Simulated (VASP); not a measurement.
# SrNbO3 (Pm-3m) in VASP: notebook

The runs below take SrNbO3 through single point, relaxation of cell and atoms, with PBEsol.

Program: VASP 6.6.1. These are calculated values, not measurements. Logs are shortened: lines on timing, memory, paths and dates and some standing lists are left out, and cuts for length are marked.

### Step 1. The crystal as given

The structure is cubic, space group Pm-3m (No. 221). Conventional cell: a = 4.018 Å, b = 4.018 Å, c = 4.018 Å, α = 90.00°, β = 90.00°, γ = 90.00°. Around Sr (site symmetry m-3m) lie 12 O at 2.84 Å. Nb (site symmetry m-3m) has 6 O at 2.01 Å as nearest neighbours. O (site symmetry 4/mmm) is surrounded by 2 Nb at 2.01 Å.

The cell comes from a database or a generator and needn't be the stable form of this composition.

### Step 2. Single point, PBEsol

The input, INCAR:

```
SYSTEM = SrNbO3
PREC = Accurate
ENCUT = 520
EDIFF = 1E-7
ISMEAR = -1
SIGMA = 0.05
LREAL = .FALSE.
LASPH = .TRUE.
NELM = 80
ALGO = Normal
ISIF = 2
LWAVE = .FALSE.
LCHARG = .FALSE.
GGA = PS
NBANDS = 28
```

The input, KPOINTS:

```
Automatic mesh
0
G
  6 6 6
  0 0 0
```

The input, POSCAR:

```
SrNbO3
1.0
    4.0181094373      0.0000000000      0.0000000000
    0.0000000000      4.0181094373      0.0000000000
    0.0000000000      0.0000000000      4.0181094373
Sr Nb O
1 1 3
Direct
    0.5000000000      0.5000000000      0.5000000000
    0.0000000000      0.0000000000      0.0000000000
    0.0000000000      0.5000000000      0.0000000000
    0.0000000000      0.0000000000      0.5000000000
    0.5000000000      0.0000000000      0.0000000000
```

Potentials or basis: VASP PAW PBE potentials, release 64 (Sr_sv, Nb_sv, O).

On the command line:

```bash
$ cat potpaw_PBE.64/Sr_sv/POTCAR potpaw_PBE.64/Nb_sv/POTCAR potpaw_PBE.64/O/POTCAR > POTCAR
$ mpirun -np 1 vasp_std > vasp.out
```

OUTCAR:

```text
SYSTEM = SrNbO3
   PREC = Accurate
   ENCUT = 520
   EDIFF = 1E-7
   ISMEAR = -1
   LREAL = .FALSE.
   LASPH = .TRUE.
   NELM = 80
   ISIF = 2
   GGA = PS

 ion  position               nearest neighbor table
   1  0.500  0.500  0.500-   3 2.84   4 2.84   5 2.84   3 2.84   5 2.84   4 2.84   5 2.84   5 2.84
                             3 2.84   4 2.84   3 2.84   4 2.84   2 3.48   2 3.48   2 3.48   2 3.48
   2  0.000  0.000  0.000-   3 2.01   4 2.01   5 2.01   4 2.01   3 2.01   5 2.01   1 3.48   1 3.48
                             1 3.48   1 3.48   1 3.48   1 3.48   1 3.48   1 3.48
   3  0.000  0.500  0.000-   2 2.01   2 2.01   1 2.84   1 2.84   1 2.84   1 2.84
   4  0.000  0.000  0.500-   2 2.01   2 2.01   1 2.84   1 2.84   1 2.84   1 2.84
   5  0.500  0.000  0.000-   2 2.01   2 2.01   1 2.84   1 2.84   1 2.84   1 2.84

  LATTYP: Found a simple cubic cell.
 ALAT       =     4.0181094373

  Lattice vectors:

 A1 = (   4.0181094373,   0.0000000000,   0.0000000000)
 A2 = (   0.0000000000,   4.0181094373,   0.0000000000)
 A3 = (   0.0000000000,   0.0000000000,   4.0181094373)

Analysis of symmetry for initial positions (statically):
=====================================================================
 Subroutine PRICEL returns:
 Original cell was already a primitive cell.

 Routine SETGRP: Setting up the symmetry group for a
 simple cubic supercell.

 Subroutine GETGRP returns: Found 48 space group operations
 (whereof 48 operations were pure point group operations)
 out of a pool of 48 trial point group operations.

The static configuration has the point symmetry O_h .

Analysis of symmetry for dynamics (positions and initial velocities):
=====================================================================
 Subroutine PRICEL returns:
 Original cell was already a primitive cell.

 Routine SETGRP: Setting up the symmetry group for a
 simple cubic supercell.

 Subroutine GETGRP returns: Found 48 space group operations
 (whereof 48 operations were pure point group operations)
 out of a pool of 48 trial point group operations.

The dynamic configuration has the point symmetry O_h .

 Subroutine INISYM returns: Found 48 space group operations
 (whereof 48 operations are pure point group operations),
 and found     1 'primitive' translations

----------------------------------------------------------------------------------------

                                     Primitive cell

  volume of cell :      64.8732

  direct lattice vectors                    reciprocal lattice vectors
     4.018109437  0.000000000  0.000000000     0.248873261  0.000000000  0.000000000
     0.000000000  4.018109437  0.000000000     0.000000000  0.248873261  0.000000000
     0.000000000  0.000000000  4.018109437     0.000000000  0.000000000  0.248873261

  length of vectors
     4.018109437  4.018109437  4.018109437     0.248873261  0.248873261  0.248873261

  position of ions in fractional coordinates (direct lattice)
     0.500000000  0.500000000  0.500000000
     0.000000000  0.000000000  0.000000000
     0.000000000  0.500000000  0.000000000
     0.000000000  0.000000000  0.500000000
     0.500000000  0.000000000  0.000000000

  ion indices of the primitive-cell ions
   primitive index   ion index
                 1           1
                 2           2
                 3           3
                 4           4
                 5           5

----------------------------------------------------------------------------------------

 KPOINTS: Automatic mesh

Automatic generation of k-mesh.
 Grid dimensions read from file:
 generate k-points for:    6    6    6

 Generating k-lattice:

  Cartesian coordinates                     Fractional coordinates (reciprocal lattice)
     0.041478877  0.000000000  0.000000000     0.166666667  0.000000000  0.000000000
     0.000000000  0.041478877  0.000000000     0.000000000  0.166666667  0.000000000
     0.000000000  0.000000000  0.041478877     0.000000000  0.000000000  0.166666667

  Length of vectors
     0.041478877  0.041478877  0.041478877

  Shift w.r.t. Gamma in fractional coordinates (k-lattice)
     0.000000000  0.000000000  0.000000000

 Subroutine IBZKPT returns following result:
 ===========================================

 Found     20 irreducible k-points:

 Following reciprocal coordinates:
            Coordinates               Weight
  0.000000  0.000000  0.000000      1.000000
  0.166667  0.000000  0.000000      6.000000
  0.333333  0.000000  0.000000      6.000000
  0.500000  0.000000  0.000000      3.000000
  0.166667  0.166667  0.000000     12.000000
  0.333333  0.166667  0.000000     24.000000
[... 12 lines left out ...]
  0.500000  0.500000  0.333333      6.000000
  0.500000  0.500000  0.500000      1.000000
   k-points           NKPTS =     20   k-points in BZ     NKDIM =     20   number of bands    NBANDS=     28
   number of dos      NEDOS =    301   number of ions     NIONS =      5
   total plane-waves  NPLWV =  27000
   dimension x,y,z NGX =    30 NGY =   30 NGZ =   30
   dimension x,y,z NGXF=    60 NGYF=   60 NGZF=   60
   ions per type =               1   1   3
   NGX,Y,Z   is equivalent  to a cutoff of  12.41, 12.41, 12.41 a.u.
   NGXF,Y,Z  is equivalent  to a cutoff of  24.82, 24.82, 24.82 a.u.
 SYSTEM =  SrNbO3
   PREC   = accura    normal or accurate (medium, high low for compatibility)
   ISTART =      0    job   : 0-new  1-cont  2-samecut
   ICHARG =      2    charge: 1-file 2-atom 10-const
   ISPIN  =      1    spin polarized calculation?
   LNONCOLLINEAR =      F non collinear calculations
   LSORBIT =      F    spin-orbit coupling
   LASPH  =      T    aspherical Exc in radial PAW
   ENCUT  =  520.0 eV  38.22 Ry    6.18 a.u.   7.47  7.47  7.47*2*pi/ulx,y,z
   NELM   =     80;   NELMIN=  2; NELMDL= -5     # of ELM steps
   EDIFF  = 0.1E-06   stopping-criterion for ELM
   LREAL  =      F    real-space projection
   EDIFFG = 0.1E-05   stopping-criterion for IOM
   NSW    =      0    number of steps for IOM
   IBRION =     -1    ionic relax: 0-MD 1-quasi-New 2-CG
   NFREE  =      0    steps in history (QN), initial steepest desc. (CG)
   ISIF   =      2    stress and relaxation
   ISYM   =      2    0-nonsym 1-usesym 2-fastsym
   POTIM  = 0.5000    time-step for ionic-motion
   TEBEG  =    0.0;   TEEND  =   0.0 temperature during run
   PSTRESS=    0.0 pullay stress
   NELECT =      41.0000    total number of electrons
   NUPDOWN=      -1.0000    fix difference up-down
   EMIN   =  10.00;   EMAX   =-10.00  energy-range for DOS
   EFERMI =   0.00;   METHOD = LEGACY
   ISMEAR =    -1;   SIGMA  =   0.05  broadening in eV -4-tet -1-fermi 0-gaus
   EFERMI_NEDOS =   21; number of points for ismear=-14 and -15
   IALGO  =     38    algorithm
   IMIX   =      4    mixing-type and parameters
     AMIX     =   0.40;   BMIX     =  1.00
     AMIX_MAG =   1.60;   BMIX_MAG =  1.00
  volume/ion in A,a.u.               =      12.97        87.56
  Fermi-wavevector in a.u.,A,eV,Ry     =   1.404907  2.654890 26.854699  1.973765
  Thomas-Fermi vector in A             =   2.527422
   LORBIT       =      0    0 simple, 1 ext, 2 COOP (PROOUT), +10 PAW based schemes
   GGA     = PS    functional components
   LHFCALC =     F    Hartree Fock is set to
   AEXX    =    0.0000 exact exchange contribution
   IVDW    =     0    specifies the selected vdW correction
   LEPSILON=     F    determine dielectric tensor
   LRPA    =     F    only Hartree local field effects (RPA)
 non-spin polarized calculation
  energy-cutoff  :      520.00
  volume of cell :       64.87
 maximum number of plane-waves:      1775
 NGX is ok and might be reduce to    30
   NGX = 15   NGY = 15   NGZ = 15

 number of electron      40.9999978 magnetization

 Free energy of the ion-electron system (eV)
  ---------------------------------------------------
  ext. energy  EPLUGINS =         0.00000000
  ---------------------------------------------------
  free energy    TOTEN  =       -43.07805221 eV

  energy without entropy =      -43.06545934  energy(sigma->0) =      -43.07175578

 E-fermi :   7.6981     XC(G=0): -11.3905

 val. band max:        7.6852309049   @ k =   0.1667   0.1667   0.1667
 cond. band min:       7.7466522485   @ k =   0.1667   0.1667   0.1667
 fundamental gap:      0.0614213436
 Fermi energy:         7.6980676522

 k-point     1 :       0.0000    0.0000    0.0000
  band No.  band energies     occupation
      1     -48.7818      2.00000
      2     -28.5951      2.00000
      3     -25.0218      2.00000
      4     -25.0218      2.00000
      5     -25.0218      2.00000
      6     -12.8188      2.00000
[... 20 lines left out ...]
     27      10.8352      0.00000
     28      10.8352      0.00000

 k-point     2 :       0.1667    0.0000    0.0000
  band No.  band energies     occupation
      1     -48.7812      2.00000
      2     -28.5924      2.00000
      3     -25.0632      2.00000
      4     -25.0204      2.00000
      5     -25.0204      2.00000
      6     -12.8418      2.00000
[... 20 lines left out ...]
     27      10.8401      0.00000
     28      11.8132      0.00000

 k-point     3 :       0.3333    0.0000    0.0000
  band No.  band energies     occupation
      1     -48.7798      2.00000
      2     -28.5869      2.00000
      3     -25.1439      2.00000
      4     -25.0173      2.00000
      5     -25.0173      2.00000
      6     -12.9943      2.00000
[... 20 lines left out ...]
     27      11.4854      0.00000
     28      12.0446      0.00000

 k-point     4 :       0.5000    0.0000    0.0000
  band No.  band energies     occupation
      1     -48.7791      2.00000
      2     -28.5841      2.00000
      3     -25.1833      2.00000
      4     -25.0158      2.00000
      5     -25.0158      2.00000
      6     -13.0779      2.00000
[... 20 lines left out ...]
     27      11.8231      0.00000
     28      12.5913      0.00000

 k-point     5 :       0.1667    0.1667    0.0000
  band No.  band energies     occupation
      1     -48.7805      2.00000
      2     -28.5892      2.00000
      3     -25.0636      2.00000
      4     -25.0608      2.00000
      5     -25.0189      2.00000
      6     -12.7905      2.00000
[... 20 lines left out ...]
     27      11.3548      0.00000
     28      12.3456      0.00000

 k-point     6 :       0.3333    0.1667    0.0000
  band No.  band energies     occupation
      1     -48.7791      2.00000
      2     -28.5829      2.00000
      3     -25.1440      2.00000
      4     -25.0603      2.00000
      5     -25.0159      2.00000
      6     -12.8526      2.00000
[... 339 lines left out ...]
      5     -25.1400      2.00000
      6     -12.0383      2.00000
[... 20 lines left out ...]
     27      12.8471      0.00000
     28      12.8471      0.00000

 k-point    18 :       0.5000    0.3333    0.3333
  band No.  band energies     occupation
      1     -48.7751      2.00000
      2     -28.5604      2.00000
      3     -25.1812      2.00000
      4     -25.1393      2.00000
      5     -25.1382      2.00000
      6     -11.9163      2.00000
[... 20 lines left out ...]
     27      12.7918      0.00000
     28      13.3623      0.00000

 k-point    19 :       0.5000    0.5000    0.3333
  band No.  band energies     occupation
      1     -48.7744      2.00000
      2     -28.5569      2.00000
      3     -25.1799      2.00000
      4     -25.1799      2.00000
      5     -25.1370      2.00000
      6     -11.6228      2.00000
[... 20 lines left out ...]
     27      13.0007      0.00000
     28      13.6324      0.00000

 k-point    20 :       0.5000    0.5000    0.5000
  band No.  band energies     occupation
      1     -48.7738      2.00000
      2     -28.5537      2.00000
      3     -25.1779      2.00000
      4     -25.1779      2.00000
      5     -25.1779      2.00000
      6     -11.3134      2.00000
[... 20 lines left out ...]
     27      13.2444      0.00000
     28      13.4900      0.00000

------------------------ aborting loop because EDIFF is reached ----------------------------------------

  FORCE on cell =-STRESS in cart. coord.  units (eV):
  Direction    XX          YY          ZZ          XY          YZ          ZX
  --------------------------------------------------------------------------------------
  -------------------------------------------------------------------------------------
  Total       -0.0027787     -0.0027787     -0.0027787      0.0000000      0.0000000     -0.0000000
  in kB       -0.0686249     -0.0686249     -0.0686249      0.0000000      0.0000000     -0.0000000
  external PRESSURE =      -0.0686249 kB  Pullay stress =       0.0000000 kB

 VOLUME and BASIS-vectors are now :
 -----------------------------------------------------------------------------
  energy-cutoff  :      520.00
  volume of cell :       64.87
      direct lattice vectors                 reciprocal lattice vectors
     4.018109437  0.000000000  0.000000000     0.248873261  0.000000000  0.000000000
     0.000000000  4.018109437  0.000000000     0.000000000  0.248873261  0.000000000
     0.000000000  0.000000000  4.018109437     0.000000000  0.000000000  0.248873261

 POSITION                                       TOTAL-FORCE (eV/Angst)
 -----------------------------------------------------------------------------------
      2.00905      2.00905      2.00905         0.000000      0.000000      0.000000
      0.00000      0.00000      0.00000         0.000000      0.000000      0.000000
      0.00000      2.00905      0.00000         0.000000      0.000000      0.000000
      0.00000      0.00000      2.00905         0.000000      0.000000      0.000000
      2.00905      0.00000      0.00000         0.000000      0.000000      0.000000
 -----------------------------------------------------------------------------------
    total drift:                                0.000000     -0.000000      0.000000

  FREE ENERGIE OF THE ION-ELECTRON SYSTEM (eV)
  ---------------------------------------------------
  free  energy   TOTEN  =       -43.0780522111 eV

  energy  without entropy=      -43.0654593431  energy(sigma->0) =      -43.07175578
```

Run time: 21 s. Hardware: 1 thread of AMD EPYC 9R45 (Zen 5), shared host; peak memory 0.16 GiB.

Results:

```
Free energy            : -43.0781 eV
Pressure               : 0.0 GPa
Band gap on the k mesh : none (metal or under the smearing width)
```

Levels at points of the mesh, in eV from the Fermi level:
| k point | band 17 | band 18 | band 19 | band 20 | band 21 | band 22 | band 23 | band 24 |
| --- | --- | --- | --- | --- | --- | --- | --- | --- |
| (0.00, 0.00, 0.00) | -4.69 | -3.97 | -3.97 | -3.97 | -1.18 | -1.18 | -1.18 | 1.70 |
| (0.50, 0.00, 0.00) | -5.78 | -5.41 | -4.19 | -4.19 | -0.87 | 1.54 | 1.54 | 3.15 |
| (0.50, 0.50, 0.00) | -5.08 | -5.08 | -4.66 | -3.64 | 1.58 | 1.58 | 2.45 | 3.48 |
| (0.50, 0.50, 0.50) | -7.40 | -3.56 | -3.56 | -3.56 | 2.84 | 2.84 | 2.84 | 3.01 |

Caveat: the PAW data sets were made with another functional, which shifts forces and pressure a little; an odd number of electrons without spin polarisation forces a metal; a magnetic or distorted state may lie lower.

### Step 3. Relaxation of cell and atoms, PBEsol

This run uses another cell than the first one, of 13.48 Å³/atom, 1.039 times its volume.

The input, INCAR:

```
  PREC = Accurate
  ENCUT = 600
  EDIFF = 1E-6
  ISMEAR = -1
  SIGMA = 0.05
  LREAL = False
  LASPH = True
  NELM = 100
  ALGO = Normal
  ISIF = 3
  LWAVE = False
  LCHARG = False
  GGA = PS
  IBRION = 2
  NSW = 80
  EDIFFG = -0.03
```

The input, KPOINTS:

```
Automatic mesh
0
Gamma
  6 6 6
```

Edit POSCAR of step 2 so:

```diff
@@ -2,5 +2,5 @@
 1.0
-    4.0181094373      0.0000000000      0.0000000000
-    0.0000000000      4.0181094373      0.0000000000
-    0.0000000000      0.0000000000      4.0181094373
+    4.0696897600      0.0000000000      0.0000000000
+    0.0000000000      4.0696897600      0.0000000000
+    0.0000000000      0.0000000000      4.0696897600
 Sr Nb O
```

Potentials or basis: VASP PAW PBE potentials, release 64 (Sr_sv, Nb_sv, O).

On the command line:

```bash
$ cat potpaw_PBE.64/Sr_sv/POTCAR potpaw_PBE.64/Nb_sv/POTCAR potpaw_PBE.64/O/POTCAR > POTCAR
$ mpirun -np 1 vasp_std > vasp.out
```

Run time: 73 s. Hardware: 1 thread of AMD EPYC 9R45 (Zen 5), shared host; peak memory 0.2 GiB.

The run converged. Its results:

```yaml
Free_energy: -43.0904 eV
Relaxed_volume: 12.97 Å³/atom
Relaxed_cell: a = 4.017 Å, b = 4.017 Å, c = 4.017 Å, α = 90.00°, β = 90.00°, γ = 90.00°
Space_group_after_relaxing_to_0.05_Å: Pm-3m (No. 221)
Energy_gained_by_relaxing: 11.4 meV/atom
Ionic_steps: 3
Pressure_after_relaxing: -0.1 GPa
Band_gap_on_the_k_mesh: none (metal or under the smearing width)
```

The path:
```csv
step,energy change (eV),largest force (eV/Å),pressure (GPa),volume (Å³)
1,0.0000,0.0000,-6.78,67.40
2,0.0217,0.0000,9.29,61.99
3,-0.0569,0.0000,-0.07,64.83
```

Final structure:
```
CELL_PARAMETERS angstrom
4.01730 0.00000 0.00000
0.00000 4.01730 0.00000
0.00000 0.00000 4.01730
ATOMIC_POSITIONS crystal
Sr 0.50000 0.50000 0.50000
Nb 0.00000 0.00000 0.00000
O 0.00000 0.50000 0.00000
O 0.00000 0.00000 0.50000
O 0.50000 0.00000 0.00000
```

Levels at points of the mesh, in eV from the Fermi level:
```
           k point  band 16  band 17  band 18  band 19  band 20  band 21  band 22  band 23  band 24
(0.00, 0.00, 0.00)    -4.69    -4.69    -3.98    -3.98    -3.98    -1.18    -1.18    -1.18     1.73
(0.50, 0.00, 0.00)    -5.79    -5.79    -5.41    -4.19    -4.19    -0.87     1.54     1.54     3.17
(0.50, 0.50, 0.00)    -6.41    -5.09    -5.09    -4.66    -3.64     1.58     1.58     2.45     3.48
(0.50, 0.50, 0.50)    -7.40    -7.40    -3.56    -3.56    -3.56     2.84     2.84     2.84     3.01
```

Caveat: the PAW data sets were made with another functional, which shifts forces and pressure a little; an odd number of electrons without spin polarisation forces a metal; a magnetic or distorted state may lie lower.
